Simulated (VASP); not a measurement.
# Cr2CdS4: how cutoff and mesh change the moments, part 2 of 2

How far do the magnetic moments of Cr2CdS4 depend on cutoff and mesh? The starting structure is a measured crystal structure from the Crystallography Open Database. The reference starts from ferromagnetic moments.

VASP 6.6.1.

Results so far: reference 2.92 μB on Cr; a 2×2×2 mesh 2.93 μB on Cr.

## Step 4: Run with a 6×6×6 mesh

Level of this step: PBEsol, spin-polarised from a ferromagnetic start; plane waves and PAW (Cd, Cr_pv, S) (VASP).

Against step 2 the input has a 6×6×6 mesh.

INCAR

```
SYSTEM = Cr2CdS4
PREC = Accurate
ENCUT = 400
EDIFF = 1E-06
NELM = 150
ISMEAR = 0
SIGMA = 0.03
LREAL = .FALSE.
ALGO = Normal
GGA = PS
NBANDS = 81
ISPIN = 2
MAGMOM = 0 0 3 3 3 3 0 0 0 0 0 0 0 0
LMAXMIX = 4
LORBIT = 11
LWAVE = .FALSE.
LCHARG = .FALSE.
KPAR = 8
```

POSCAR

```
Cr2CdS4
1.0
    0.0000000000      5.1087000000      5.1087000000
    5.1087000000      0.0000000000      5.1087000000
    5.1087000000      5.1087000000      0.0000000000
Cd Cr S
2 4 8
Direct
    0.7500000000      0.7500000000      0.7500000000
    0.5000000000      0.5000000000      0.5000000000
    0.1250000000      0.6250000000      0.1250000000
    0.1250000000      0.1250000000      0.6250000000
    0.6250000000      0.1250000000      0.1250000000
    0.1250000000      0.1250000000      0.1250000000
    0.3607000000      0.3607000000      0.9179000000
    0.8893000000      0.3321000000      0.8893000000
    0.3607000000      0.3607000000      0.3607000000
    0.3321000000      0.8893000000      0.8893000000
    0.3607000000      0.9179000000      0.3607000000
    0.8893000000      0.8893000000      0.3321000000
    0.9179000000      0.3607000000      0.3607000000
    0.8893000000      0.8893000000      0.8893000000
```

KPOINTS

```
Automatic mesh
0
Gamma
6 6 6
0 0 0
```

PAW data sets: Cd, Cr_pv and S (PBE family, release 64).

Started as:

```sh
mpirun -np 8 vasp_std
```

Log:

```text
[banner, memory and clock lines left out]
running    8 mpi-ranks, on    1 nodes
[...]
[... a notice as in an earlier step ...]

 [... a notice as in an earlier step ...]

 LDA part: xc-table for (Slater+PW92), standard interpolation
 POSCAR, INCAR and KPOINTS ok, starting setup
[...]
entering main loop
       N       E                     dE             d eps       ncg     rms          rms(c)
DAV:   1     0.106216952924E+04    0.10622E+04   -0.52980E+04  5864   0.120E+03
DAV:   2     0.806241697721E+01   -0.10541E+04   -0.99439E+03  5494   0.362E+02
DAV:   3    -0.936695460690E+02   -0.10173E+03   -0.99398E+02  6390   0.114E+02
DAV:   4    -0.967064812328E+02   -0.30369E+01   -0.30250E+01  6080   0.189E+01
[...]
DAV:  16    -0.878840745928E+02   -0.16494E-05   -0.31314E-06  5037   0.569E-03    0.694E-03
DAV:  17    -0.878840758173E+02   -0.12245E-05   -0.97045E-07  3834   0.391E-03    0.362E-03
DAV:  18    -0.878840758858E+02   -0.68496E-07   -0.31593E-07  3400   0.175E-03
   1 F= -.87884076E+02 E0= -.87884076E+02  d E =-.148747E-13  mag=    12.0000
```

It took 2.3 min on 8 MPI ranks of AMD EPYC 7R43, shared host; peak memory 4.6 GiB.

Parts of OUTCAR (step 4):

```text
  Total       -4.0433924     -4.0433924     -4.0433924      0.0000000      0.0000000      0.0000000
  in kB      -24.2937904    -24.2937904    -24.2937904      0.0000000      0.0000000      0.0000000
  external PRESSURE =     -24.2937904 kB  Pullay stress =       0.0000000 kB

 POSITION                                       TOTAL-FORCE (eV/Angst)
 -----------------------------------------------------------------------------------
      7.66305      7.66305      7.66305         0.000000      0.000000      0.000000
      5.10870      5.10870      5.10870         0.000000      0.000000      0.000000
      3.83152      1.27717      3.83152         0.000000      0.000000      0.000000
      3.83152      3.83152      1.27717         0.000000      0.000000      0.000000
      1.27717      3.83152      3.83152         0.000000      0.000000      0.000000
      1.27717      1.27717      1.27717         0.000000      0.000000      0.000000
      6.53198      6.53198      3.68542         0.335579      0.335579     -0.335579
      6.23977      9.08633      6.23977        -0.335579      0.335579     -0.335579
      3.68542      3.68542      3.68542        -0.335579     -0.335579     -0.335579
      9.08633      6.23977      6.23977         0.335579     -0.335579     -0.335579
      6.53198      3.68542      6.53198         0.335579     -0.335579      0.335579
      6.23977      6.23977      9.08633        -0.335579     -0.335579      0.335579
      3.68542      6.53198      6.53198        -0.335579      0.335579      0.335579
      9.08633      9.08633      9.08633         0.335579      0.335579      0.335579
 -----------------------------------------------------------------------------------
    total drift:                                0.000000      0.000000      0.000000

  FREE ENERGIE OF THE ION-ELECTRON SYSTEM (eV)
  ---------------------------------------------------
  free  energy   TOTEN  =       -87.8840758858 eV

  energy  without entropy=      -87.8840758858  energy(sigma->0) =      -87.88407589

 magnetization (x)
# of ion       s       p       d       tot
------------------------------------------
    1        0.015   0.015  -0.003   0.027
    2        0.015   0.015  -0.003   0.027
    3        0.038   0.040   2.844   2.922
    4        0.038   0.040   2.844   2.922
    5        0.038   0.040   2.844   2.922
    6        0.038   0.040   2.844   2.922
    7       -0.005  -0.072   0.000  -0.077
    8       -0.005  -0.072   0.000  -0.077
    9       -0.005  -0.072   0.000  -0.077
   10       -0.005  -0.072   0.000  -0.077
   11       -0.005  -0.072   0.000  -0.077
   12       -0.005  -0.072   0.000  -0.077
   13       -0.005  -0.072   0.000  -0.077
   14       -0.005  -0.072   0.000  -0.077
--------------------------------------------------
tot          0.137  -0.381  11.371  11.127

[... 1 part as in an earlier step ...]

[... 2 further parts left out ...]
[key lines of the parts left out:]
E-fermi :   4.7727
```

A 6×6×6 mesh: the moments inside the Cr spheres have a mean size of 2.92 μB, and the cell carries 12.00 μB, with a gap of 0.29 eV on the mesh.

## Step 5: Run with a cutoff of 550 eV

Against step 2 the input has ENCUT = 550.

INCAR: that of step 4 with these lines changed.

```diff
@@ -2,3 +2,3 @@
 PREC = Accurate
-ENCUT = 400
+ENCUT = 550
 EDIFF = 1E-06
```

POSCAR is that of step 4.

KPOINTS

```
Automatic mesh
0
Gamma
4 4 4
0 0 0
```

Started as:

```sh
mpirun -np 8 vasp_std
```

Log:

```text
[... set-up lines as in an earlier step ...]
 entering main loop
       N       E                     dE             d eps       ncg     rms          rms(c)
DAV:   1     0.127027536465E+04    0.12703E+04   -0.62409E+04  2832   0.153E+03
DAV:   2     0.338976386206E+02   -0.12364E+04   -0.11720E+04  2722   0.414E+02
DAV:   3    -0.922108428744E+02   -0.12611E+03   -0.12205E+03  3236   0.131E+02
DAV:   4    -0.966917563516E+02   -0.44809E+01   -0.44616E+01  3032   0.230E+01
[...]
DAV:  16    -0.878889127415E+02   -0.17433E-05   -0.31423E-06  2469   0.576E-03    0.666E-03
DAV:  17    -0.878889139301E+02   -0.11886E-05   -0.99815E-07  1950   0.408E-03    0.348E-03
DAV:  18    -0.878889140034E+02   -0.73343E-07   -0.27474E-07  1707   0.166E-03
   1 F= -.87888914E+02 E0= -.87888914E+02  d E =-.170584E-11  mag=    12.0000
```

It took 2.4 min on 8 MPI ranks; peak memory 5.4 GiB; 19 min of CPU time.

From OUTCAR (step 5):

```text
  Total       -3.3696145     -3.3696145     -3.3696145     -0.0000000     -0.0000000     -0.0000000
  in kB      -20.2455511    -20.2455511    -20.2455511     -0.0000000     -0.0000000     -0.0000000
  external PRESSURE =     -20.2455511 kB  Pullay stress =       0.0000000 kB

 POSITION                                       TOTAL-FORCE (eV/Angst)
 -----------------------------------------------------------------------------------
      7.66305      7.66305      7.66305        -0.000000     -0.000000     -0.000000
      5.10870      5.10870      5.10870        -0.000000     -0.000000     -0.000000
      3.83152      1.27717      3.83152        -0.000000     -0.000000     -0.000000
      3.83152      3.83152      1.27717        -0.000000     -0.000000     -0.000000
      1.27717      3.83152      3.83152        -0.000000     -0.000000     -0.000000
      1.27717      1.27717      1.27717        -0.000000     -0.000000     -0.000000
      6.53198      6.53198      3.68542         0.335510      0.335510     -0.335510
      6.23977      9.08633      6.23977        -0.335510      0.335510     -0.335510
      3.68542      3.68542      3.68542        -0.335510     -0.335510     -0.335510
      9.08633      6.23977      6.23977         0.335510     -0.335510     -0.335510
      6.53198      3.68542      6.53198         0.335510     -0.335510      0.335510
      6.23977      6.23977      9.08633        -0.335510     -0.335510      0.335510
      3.68542      6.53198      6.53198        -0.335510      0.335510      0.335510
      9.08633      9.08633      9.08633         0.335510      0.335510      0.335510
 -----------------------------------------------------------------------------------
    total drift:                                0.000000      0.000000      0.000000

  FREE ENERGIE OF THE ION-ELECTRON SYSTEM (eV)
  ---------------------------------------------------
  free  energy   TOTEN  =       -87.8889140034 eV

  energy  without entropy=      -87.8889140034  energy(sigma->0) =      -87.88891400

 magnetization (x)
# of ion       s       p       d       tot
------------------------------------------
    1        0.015   0.015  -0.003   0.027
    2        0.015   0.015  -0.003   0.027
    3        0.038   0.040   2.845   2.923
    4        0.038   0.040   2.845   2.923
    5        0.038   0.040   2.845   2.923
    6        0.038   0.040   2.845   2.923
    7       -0.005  -0.072   0.000  -0.077
    8       -0.005  -0.072   0.000  -0.077
    9       -0.005  -0.072   0.000  -0.077
   10       -0.005  -0.072   0.000  -0.077
   11       -0.005  -0.072   0.000  -0.077
   12       -0.005  -0.072   0.000  -0.077
   13       -0.005  -0.072   0.000  -0.077
   14       -0.005  -0.072   0.000  -0.077
--------------------------------------------------
tot          0.137  -0.383  11.374  11.128

[... 1 part as in an earlier step ...]

[... 2 further parts left out ...]
[key lines of the parts left out:]
E-fermi :   4.7320
```

A cutoff of 550 eV: the moments inside the Cr spheres have a mean size of 2.92 μB, and the cell carries 12.00 μB, with a gap of 0.32 eV on the mesh.

## Step 6: The runs compared

```csv
run,mean size of the moment on Cr (μB),cell (μB),gap on the mesh (eV),core minutes
reference,2.92,12.0,0.32,26.4
a 2×2×2 mesh,2.93,12.0,-,3.47
a 6×6×6 mesh,2.92,12.0,0.29,18.1
a cutoff of 550 eV,2.92,12.0,0.32,18.8
```

Core minutes are wall time times ranks of the run shown, on a shared host.

## Step 7: What came out

| Property | Result |
| --- | --- |
| mean size of the moment on Cr, reference | 2.92 μB |
| mean size of the moment on Cr, a 2×2×2 mesh | 2.93 μB |
| mean size of the moment on Cr, a 6×6×6 mesh | 2.92 μB |
| mean size of the moment on Cr, a cutoff of 550 eV | 2.92 μB |

In words: The Cr moment is 2.92 μB in the reference and moves most with a 2×2×2 mesh, by +0.007 μB. On finer settings it changes by +0.000 μB with a 6×6×6 mesh and +0.001 μB with a cutoff of 550 eV. The functional and the magnetic order aren't tested here. Further runs on this material are not shown.

[Lines on the potential files, build, host, timing and source positions are cut from VASP's logs without a mark.]

[Logs are printed without paths, hosts, clocks, repeated set-up lines and the standing remarks that a program may print on its own settings, such as how far it seeks lower states.]

[Hosts, paths, dates, database ids (printed as entryN), source tags and the programs' standing remarks are cut or masked in the printed files.]
